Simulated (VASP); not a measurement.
# AlSi63H (a cell with a defect) in VASP: a series of runs, part 2 of 2

VASP 6.6.1. Earlier steps stand in the parts before.

**4. Single point, HSE06**

Contents of POSCAR:

```
AlSi63H
1.0
   10.9395664800      0.0000000000      0.0000000000
    0.0000000000     10.9395664800      0.0000000000
    0.0000000000      0.0000000000     10.9395664800
Si Al H
63 1 1
Direct
   -0.0028309880     -0.0039757010      0.2486824260
   -0.0031738630      0.2484970750     -0.0042372410
    0.2510668960      0.0010280760      0.0010467780
    0.2304235400      0.2342758890      0.2340648320
    0.1192564610      0.1183137360      0.3757176530
    0.1188839640      0.3754565620      0.1179242570
    0.3794275750      0.1244835910      0.1244441560
    0.0009657670     -0.0006037540      0.7496651690
    0.0005129460      0.2504913760      0.4998020940
    0.2507497350     -0.0013242740      0.4997509030
    0.2508198920      0.2497727990      0.7493567120
    0.1259964240      0.1246306620      0.8742912830
    0.1255129830      0.3756734180      0.6255439850
    0.3755730980      0.1225519810      0.6263594710
    0.3756703520      0.3748724040      0.8740246930
    0.0004988380      0.4996484280      0.2503695770
    0.0010048530      0.7497009910     -0.0005070190
    0.2507038580      0.4996200910     -0.0012488210
    0.2508302250      0.7492711490      0.2498363330
    0.1255137800      0.6253578380      0.3756289250
    0.1260597700      0.8743175580      0.1247424540
    0.3755783980      0.6261530350      0.1227353330
    0.3756774040      0.8740029900      0.3748933780
   -0.0000215980      0.4992123910      0.7493512860
   -0.0000392670      0.7491889090      0.4991747380
    0.2473338180      0.5079933010      0.5080695460
    0.2504573660      0.7532111660      0.7532116650
    0.1252799030      0.6246492250      0.8742362430
    0.1252075270      0.8741098060      0.6246111170
    0.3751262340      0.6297014400      0.6296952720
    0.3757286690      0.8767864800      0.8768604750
    0.5018691110     -0.0010236040      0.2514892090
    0.5019080890      0.2515556650     -0.0009715670
    0.7497567420     -0.0007426980     -0.0006630920
    0.7506321060      0.2496053930      0.2496600960
    0.6288737710      0.1222521210      0.3757380640
    0.6288639470      0.3757727860      0.1224005520
    0.8744128120      0.1240922720      0.1241905510
    0.8752490920      0.3745716760      0.3745955460
    0.5001136690     -0.0014023560      0.7504495100
    0.5070519740      0.2412011010      0.5056164610
    0.7527494110     -0.0013433460      0.5004381120
    0.7511788170      0.2501918900      0.7507253810
    0.6253142260      0.1245095890      0.8743061310
    0.6270241600      0.3730979120      0.6261624830
    0.8761953890      0.1252992550      0.6255442810
    0.8749436920      0.3754712220      0.8733052680
    0.5072445180      0.5056847360      0.2415453650
    0.5000342990      0.7502619510     -0.0013626270
    0.7527028210      0.5004100800     -0.0012998470
    0.7513532450      0.7508816070      0.2501895510
    0.6272702200      0.6263489260      0.3731895550
    0.6252590550      0.8741878150      0.1244711180
    0.8762003230      0.6255377370      0.1252964910
    0.8751550220      0.8734187150      0.3754775080
    0.5008860980      0.4998610420      0.7494800320
    0.5009374810      0.7495163750      0.4999063580
    0.7497919270      0.4992426460      0.4992913640
    0.7506022460      0.7494889240      0.7495273530
    0.6258630210      0.6245826390      0.8746677800
    0.6258866290      0.8746842890      0.6246625950
    0.8750763310      0.6241713910      0.6242492580
    0.8755743070      0.8745701100      0.8746119670
    0.3984079590      0.3950298020      0.3951777630
    0.2677231210      0.3169784660      0.3142990220
```

Contents of INCAR.step1:

```
SYSTEM = AlSi63H
  PREC = Accurate
  ENCUT = 520
  EDIFF = 1E-5
  ISMEAR = -1
  SIGMA = 0.01
  LREAL = Auto
  LASPH = .TRUE.
  NELM = 60
  ALGO = Normal
  ISIF = 2
  LWAVE = .TRUE.
  LCHARG = .FALSE.
  GGA = PE
  NBANDS = 166
  LUSENCCL = .FALSE.
```

Contents of INCAR.step2:

```
SYSTEM = AlSi63H
  PREC = Accurate
  ENCUT = 520
  EDIFF = 1E-7
  ISMEAR = -1
  SIGMA = 0.01
  LREAL = Auto
  LASPH = .TRUE.
  NELM = 60
  ALGO = Normal
  ISIF = 2
  LWAVE = .FALSE.
  LCHARG = .FALSE.
  GGA = PE
  LHFCALC = .TRUE.
  HFSCREEN = 0.2079
  PRECFOCK = Fast
  ISTART = 1
  NBANDS = 166
  LUSENCCL = .FALSE.
```

Contents of KPOINTS:

```
regular mesh
0
G
  1 1 1
  0 0 0
```

Run with:

```bash
cat potpaw_PBE.64/Si/POTCAR potpaw_PBE.64/Al/POTCAR potpaw_PBE.64/H/POTCAR > POTCAR
cp INCAR.step1 INCAR
mpirun -np 1 vasp_gam > vasp.out
cp INCAR.step2 INCAR
mpirun -np 1 vasp_gam > vasp.out
```

Run time: 6.7 min. Hardware: 1 × NVIDIA H100 80GB with 1 thread of AMD EPYC 7R13 (Zen 3), shared host; peak memory 1.7 GiB.

Results (log left out):

* Free energy: -396.1763 eV
* Pressure: -0.1 GPa
* Largest force: 4.596 eV/Å
* Band gap on the k mesh: 1.24 eV

Forces in eV/Å, atoms in the order of the input:
```
Si  -0.013 -0.013  0.055
Si  -0.012  0.057 -0.015
Si   0.028 -0.006 -0.005
Si  -1.289 -2.640 -2.563
Si  -0.053 -0.065 -0.066
Si  -0.057 -0.066 -0.069
Si  -0.037  0.004  0.003
Si   0.004  0.003  0.003
Si   0.005 -0.005 -0.004
Si  -0.006  0.002 -0.005
Si   0.000  0.001  0.001
Si  -0.007  0.000  0.006
Si  -0.011  0.003  0.006
Si   0.000 -0.007  0.004
Si   0.002  0.001  0.002
Si   0.004 -0.003 -0.004
Si   0.003  0.004  0.002
Si  -0.006 -0.005  0.002
Si   0.000  0.001  0.000
Si  -0.010  0.008  0.005
Si  -0.006  0.007 -0.001
Si   0.000  0.004 -0.007
Si   0.002  0.001  0.002
Si  -0.004 -0.002  0.008
Si  -0.003  0.006 -0.002
Si  -0.047 -0.063 -0.063
Si  -0.017 -0.006 -0.005
Si   0.000  0.000  0.003
Si   0.001  0.005 -0.001
Si   0.044 -0.015 -0.015
Si  -0.006 -0.005 -0.005
Si  -0.003  0.003 -0.005
Si  -0.004 -0.006  0.004
Si   0.005  0.003  0.002
Si  -0.001  0.002  0.001
Si   0.003 -0.005 -0.002
Si   0.004 -0.002 -0.006
Si   0.008 -0.002 -0.003
Si   0.004 -0.002 -0.001
Si   0.002 -0.001  0.006
Si  -0.036 -0.029 -0.035
Si   0.006 -0.003  0.000
Si  -0.002 -0.007 -0.002
Si   0.002  0.001  0.000
Si  -0.009  0.038 -0.004
Si   0.002 -0.001  0.002
Si  -0.005 -0.020 -0.010
Si  -0.039 -0.037 -0.032
Si   0.002  0.005 -0.001
Si   0.004  0.000 -0.002
Si  -0.005 -0.005 -0.009
Si  -0.011 -0.004  0.039
Si   0.000  0.003  0.003
Si   0.004  0.001  0.001
Si  -0.005 -0.006 -0.017
Si  -0.002 -0.003  0.005
Si  -0.003  0.006 -0.003
Si   0.004 -0.002 -0.003
Si  -0.001  0.000  0.000
Si   0.002  0.001  0.004
Si   0.003  0.003  0.001
Si   0.006  0.000  0.000
Si   0.003 -0.001 -0.001
Al  -0.320 -0.135 -0.144
H    1.869  2.999  2.939
```

Stress tensor (GPa, compression positive):
```
-0.20  0.20  0.20
 0.20 -0.05  0.22
 0.20  0.22 -0.06
```

Levels at points of the mesh, in eV from the valence-band top:
| k point | band 124 | band 125 | band 126 | band 127 | band 128 | band 129 | band 130 | band 131 | band 132 | band 133 |
| --- | --- | --- | --- | --- | --- | --- | --- | --- | --- | --- |
| (0.00, 0.00, 0.00) | -0.95 | -0.94 | -0.11 | 0.00 | 0.00 | 1.24 | 1.29 | 1.33 | 1.34 | 1.36 |

Caveat: the k points lie up to 0.57 Å⁻¹ apart; the PAW data sets were made with another functional, which shifts forces and pressure a little.

**5. Overview**

| cell | gap on the mesh (eV) | pressure (GPa) | largest force (eV/Å) |
| --- | --- | --- | --- |
| as given, atomic positions A | 1.24 | 0.3 | 13.83 |
| as given, atomic positions B | 1.24 | 0.0 | 8.11 |
| as given, atomic positions C | 1.24 | -0.1 | 4.60 |

Alike in all rows: task single point; level HSE06; potentials or basis VASP PAW PBE potentials, release 64 (Si, Al, H); no spin polarisation; k mesh 1 × 1 × 1; cutoff (eV) 520; smearing fermi-dirac 0.01 eV.

Caveats: all runs use coarse meshes; the PAW data sets were made with another functional, which shifts forces and pressure a little.

Total energies depend on the potentials used, so only differences within one code and one set of settings carry meaning.
